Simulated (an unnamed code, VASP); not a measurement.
# AlCo in two plane-wave programs, part 2 of 2

One calculation is typed for both programs; each brings its own data sets. How far apart do they land? The cell is taken from a series of runs on this material, whose earlier steps may have relaxed, scaled, displaced or heated it; both programs get it as it stands.

VASP 6.6.1 and the unnamed code.

So far: Starting point; VASP: zone-centre phonons, PBEsol.

## (3) the unnamed code: zone-centre phonons, PBEsol

Level of this step: the unnamed code beside VASP: Kohn-Sham DFT, plane waves, PBEsol (unnamed code).

The unnamed code runs on its PAW soft_1 files.

The same cell, functional, mesh and smearing now go to the unnamed code, which takes its cutoff from its data sets.

File input.yaml:

```yaml
crystal:
  lattice:
    - [2.9350972858, 0.0, 0.0]
    - [0.0, 2.9350972858, 0.0]
    - [0.0, 0.0, 2.7475684518]
  atoms:
    - { symbol: Al, position: [0.0, 0.0, 0.0] }
    - { symbol: Co, position: [0.5, 0.5, 0.5] }
kpoints:
  mp_grid: { grid: [16, 16, 16] }
hamiltonian:
  xc: pbesol
  pseudopotentials: { kind: paw, paw: { folder: soft_1 }, xc_functional: pbe }
scf:
  occupations: { method: methfessel_paxton, width: 0.2 }
output:
  eigenvalues: true
phonons:
  method: dfpt
```

The run is started by

```bash
$ dft run input.yaml --threads 4 --pin off --max-ram 10240MiB --backend cpu --events-out ev --progress --plain --runs-dir out
```

Numbers of over 12 decimals in the logs are rounded to 6 here.

Output:

```text
zone centre: on kpoints.mp_grid the ground state, and the responses unless they are solved on pairs of k-points, stand on 729 of the mesh's 4096 k-points, reduced under 8 symmetry operations, with k and −k counted as one. Each operation leaves every solved displacement unchanged or reverses it
Engine: dft, aarch64-unknown-linux-gnu
Pseudopotentials: kind: paw
Pseudopotential: Al, paw, valence charge 3, recommended cutoff 420 eV (normal), soft_1/Al.paw
Pseudopotential: Co, paw, valence charge 17, recommended cutoff 420 eV (normal), soft_1/Co.paw
Functional definition: PBEsol
  exchange = pbesol_x
  correlation = pbesol_c
Crystal: 2 atoms, lattice volume = 23.670 Å³
Basis set: ecut = 420 eV, 461 PW (Γ), exchange–correlation on 40×40×40 points (8 copies of the dense FFT grid, shifted against one another)
Bands: 14, of which v1, the nominal top of the filled ones, is band 10 counted from 1 (9 counted from 0)
Symmetry: 16 space group operations
k-points: 729 of 4096 (irreducible under 8 space group operations)
Non-local potential: Al, projectors of the file, l = 0: 2, l = 1: 2, l = 2: 1
Non-local potential: Co, projectors of the file, l = 0: 3, l = 1: 2, l = 2: 3, l = 3: 1
PAW form: soft (Blöchl's): semilocal exchange-correlation on the pseudo side does not see the compensation charge
PAW frozen core: Al, regenerated for the run's functional, and the local potential with it (the file was generated under x = pbe(κ = 0.804, μ = 0.219515), c = pbe(β = 0.066725))
PAW frozen core: Co, regenerated for the run's functional, and the local potential with it (the file was generated under x = pbe(κ = 0.804, μ = 0.219515), c = pbe(β = 0.066725))
PAW one-centre angular grid: Al, 110 points (default); XC on 64 Gauss nodes
PAW one-centre angular grid: Co, 590 points (default); XC on 64 Gauss nodes
Initial density: superposition of atomic densities (chi_scale 0.1, normalization cell, long waves kept (reshape's long-wave potential 0.00 eV rms))
Initial wavefunctions: pseudopotential atomic-orbital guess
Functional: x = pbesol(κ = 0.804, μ = 0.123457), c = pbesol(β = 0.046)
SCF iter   1: F=—  HF=-5618.954508 eV  |F-HF|=—  |Δ(HF+E_count)|=         —  Δρ=7.97e-2  dr2=1.32e0  ethr=3.10e-3  ⟨swp⟩=4.1  Hψ=46442  notcnv=0
preconditioner: auto → none  [metal: Δε(μ)=0.002 eV  Ē_g=8.332 eV  σ=0.200 eV  W_gap=0.01  n_scr=6 (ndim 8)  ℏωp=26.4 eV  f_vac=0.000  D(μ)=1.17/eV (n_scr^D=6)  sad-step TF]
SCF iter   2: F=—  HF=-5618.939410 eV  |F-HF|=—  |Δ(HF+E_count)|=   1.51e-2  S|Δr|=    0.00e0  Δρ=8.31e-2  dr2=1.45e0  ethr=3.10e-3  ⟨swp⟩=1.0  Hψ=16038  notcnv=0
SCF iter   3: F=—  HF=-5618.714253 eV  |F-HF|=—  |Δ(HF+E_count)|=   2.25e-1  S|Δr|=    0.00e0  Δρ=1.47e-2  dr2=4.53e-2  ethr=3.10e-3  ⟨swp⟩=2.5  Hψ=16064  notcnv=0
SCF iter   4: F=—  HF=-5618.705458 eV  |F-HF|=—  |Δ(HF+E_count)|=   8.80e-3  S|Δr|=    0.00e0  Δρ=3.20e-3  dr2=1.75e-3  ethr=2.27e-4  ⟨swp⟩=1.1  Hψ=15811  notcnv=0  defer=17
SCF iter   5: F=—  HF=-5618.705138 eV  |F-HF|=—  |Δ(HF+E_count)|=   3.20e-4  S|Δr|=    0.00e0  Δρ=2.25e-4  dr2=4.87e-6  ethr=8.75e-6  ⟨swp⟩=2.0  Hψ=13462  notcnv=0  defer=17
SCF iter   6: F=—  HF=-5618.705128 eV  |F-HF|=—  |Δ(HF+E_count)|=   9.95e-6  S|Δr|=    0.00e0  Δρ=4.62e-5  dr2=1.57e-7  ethr=2.43e-8  ⟨swp⟩=2.2  Hψ=16935  notcnv=0  defer=17
SCF iter   7: F=—  HF=-5618.705128 eV  |F-HF|=—  |Δ(HF+E_count)|=   3.17e-7  S|Δr|=    0.00e0  Δρ=3.56e-6  dr2=1.97e-9  ethr=7.83e-10  ⟨swp⟩=2.7  Hψ=17843  notcnv=0  defer=17
SCF iter   8: F=—  HF=-5618.705128 eV  |F-HF|=—  |Δ(HF+E_count)|=   1.02e-9  S|Δr|=    0.00e0  Δρ=3.89e-7  dr2=1.48e-11  ethr=9.87e-12  ⟨swp⟩=1.2  Hψ=10943  notcnv=0  defer=17
SCF iter   9: F=-5618.705128 eV  HF=-5618.705128 eV  |F-HF|=1.82e-12  |Δ(HF+E_count)|=  1.00e-11  S|Δr|=    0.00e0  Δρ=8.60e-8  dr2=1.15e-12  ethr=1.00e-12  ⟨swp⟩=5.1  Hψ=41300  notcnv=0
SCF 1 converged in 9 iterations: F = -5618.705128 eV  dr2 = 1.15e-12
  greatest PAW one-centre occupation: 1.001 electrons in one spin orbital (limit 2), on the Co atom at site 1 (counted from 0), in its partial waves of l = 1
DFPT response loops at Γ: preconditioner auto → Kerker (q_TF=auto, 2.653 Å⁻¹) (partly filled bands, converged f_vac=0.000); β = 1.00, the filter's whole step (`scf.mixing.beta` (0.50) is not read by the response loops under this deck's `scf.mixing.preconditioner`; to damp them name `kerker` or `kerker_dos`, under which they read `scf.mixing.beta`, and type it under 1.00, their step now; both keys bind the ground state too); Broyden in place of MSR1
SCF converged after 9 iterations
Stability not checked: this state was not tested for a lower state beside it, because cold or Methfessel-Paxton smearing, or corrected tetrahedra, fill the levels in a way that the test cannot read (fill_not_monotonic; see scf.lower_state_search)
Free energy (F): -5618.705128 eV
Harris-Foulkes:  -5618.705128 eV  (|F-HF|=1.82e-12)
Internal energy: -5618.702958 eV  (E = F + TS)
E sigma→0 (E₀):  -5618.704586 eV
Entropy (-TS):   -0.002171 eV (-1.085 meV/atom)
Fermi energy:    13.894461 eV
--- Per-component energies (eV) ---
  E_band       = -291.577511
  E_kinetic    = 321.162847
  E_local      = -3524.753424  (includes V_loc(G=0)·N_el)
  E_nonlocal   = 449.786720
  E_hartree    = 1589.214594
  E_xc         = -130.805430
  E_vxc        = -150.013699  (∫ρ·V_xc dr)
  E_paw        = -2000.346139  (= ΣΔE_a)
  E_vpaw       = -566.189178  (= ΣTr[D̂ρ^β])
  E_aug_tail   = -0.000026  (compensation charges beyond the density's cutoff)
  E_ewald      = -2323.169658
  E_core_change = 0.207559  (= ΣΔE_core)
  E_smearing   = -0.002171  (= −TS)
  E_closure    = -0.000000  (closes the sum)
  Σ components = -5618.705128   (vs F -5618.705128, Δ=0.00e0)
--- Band table (eV; the first three rows and the last of 729) ---
  k-point 0: bands = [... 6 lower, 11.1174, 13.0143, 13.2860, 13.2860, 19.0094, 19.0094, 21.4373, 22.3498]
  k-point 1: bands = [... 6 lower, 11.1255, 13.0203, 13.2322, 13.2322, 19.1256, 19.1256, 20.3727, 22.3495]
  k-point 2: bands = [... 6 lower, 11.1340, 13.0375, 13.0868, 13.0868, 18.8379, 19.4593, 19.4593, 22.3483]
  k-point 728: bands = [... 6 lower, 10.1499, 13.6475, 13.8875, 16.2389, 16.2389, 16.4645, 17.9025, 18.7156]
--- Phonons (Γ-DFPT): 4 representative perturbations + reference, on 729 of 4096 k-points (Σ response iterations 12) ---
  k mesh reduced under 8 symmetry operations, with k and −k counted as one. Each operation leaves every solved displacement unchanged or reverses it
  ASR residual: 4.021e-5 → 0.000e0 eV/Å²; symmetrization residual: 1.984e-6 eV/Å²
  ASR residual per site (eV/Å²): 1.39e-5 4.02e-5
  Γ frequencies (cm⁻¹): 0.00 0.00 0.00 306.03 306.03 308.62
  non-analytic LO–TO correction: not included (Born effective charges unavailable; polar crystals: no LO–TO splitting at Γ)
```

The job ended after 20 s (4 threads of Arm Neoverse V2, shared host; peak memory 0.95 GiB).

In the SCF lines HF is the Harris–Foulkes energy and dr2 the Hartree energy of the density residual, in eV; the loop may stop once dr2 is under the threshold and the program's other checks hold. Hψ counts applications of the Hamiltonian.

## (4) Differences

Known differences besides the potentials themselves: the data sets hold 20 valence electrons in the unnamed code (on its PAW soft_1 files) and 12 in VASP; the cutoff is 420 eV in the unnamed code and 600 eV in VASP; the unnamed code makes its cores anew for this functional, VASP keeps those of its PBE data sets. Total energies have different zeros and are not compared.

Compared:

| quantity | unnamed code | VASP | difference |
| --- | --- | --- | --- |
| optical mode 1 to 2 (cm⁻¹) | 306.0 | 307.3 | -0.41 % |
| optical mode 3 (cm⁻¹) | 308.6 | 309.6 | -0.31 % |

Modes are paired by rising frequency, not by their patterns, so a pair may set unlike modes beside each other; they are those without the splitting of longitudinal modes.

## (5) Outcome

| Item | Value |
| --- | --- |
| r.m.s. difference of the optical zone-centre modes, each program's sorted by frequency (zone-centre phonons, PBEsol) | 1.2 cm⁻¹ |

What this shows: The r.m.s. difference of the optical zone-centre modes, each program's sorted by frequency is 1.2 cm⁻¹ (zone-centre phonons, PBEsol). The data sets hold unlike numbers of valence electrons (20 in the unnamed code and 12 in VASP), so part of the differences may come from the potentials. How closely two codes agree says nothing of how well the functional describes the real material.

[Lines on the potential files, build, host, timing and source positions are cut from VASP's logs without a mark.]

[Logs are printed without paths, hosts, clocks, repeated set-up lines and the standing remarks that a program may print on its own settings, such as how far it seeks lower states.]

[Hosts, paths, dates, database ids (printed as entryN), source tags and the programs' standing remarks are cut or masked in the printed files.]

[VASP runs that did not converge can be left out without a line of their own.]
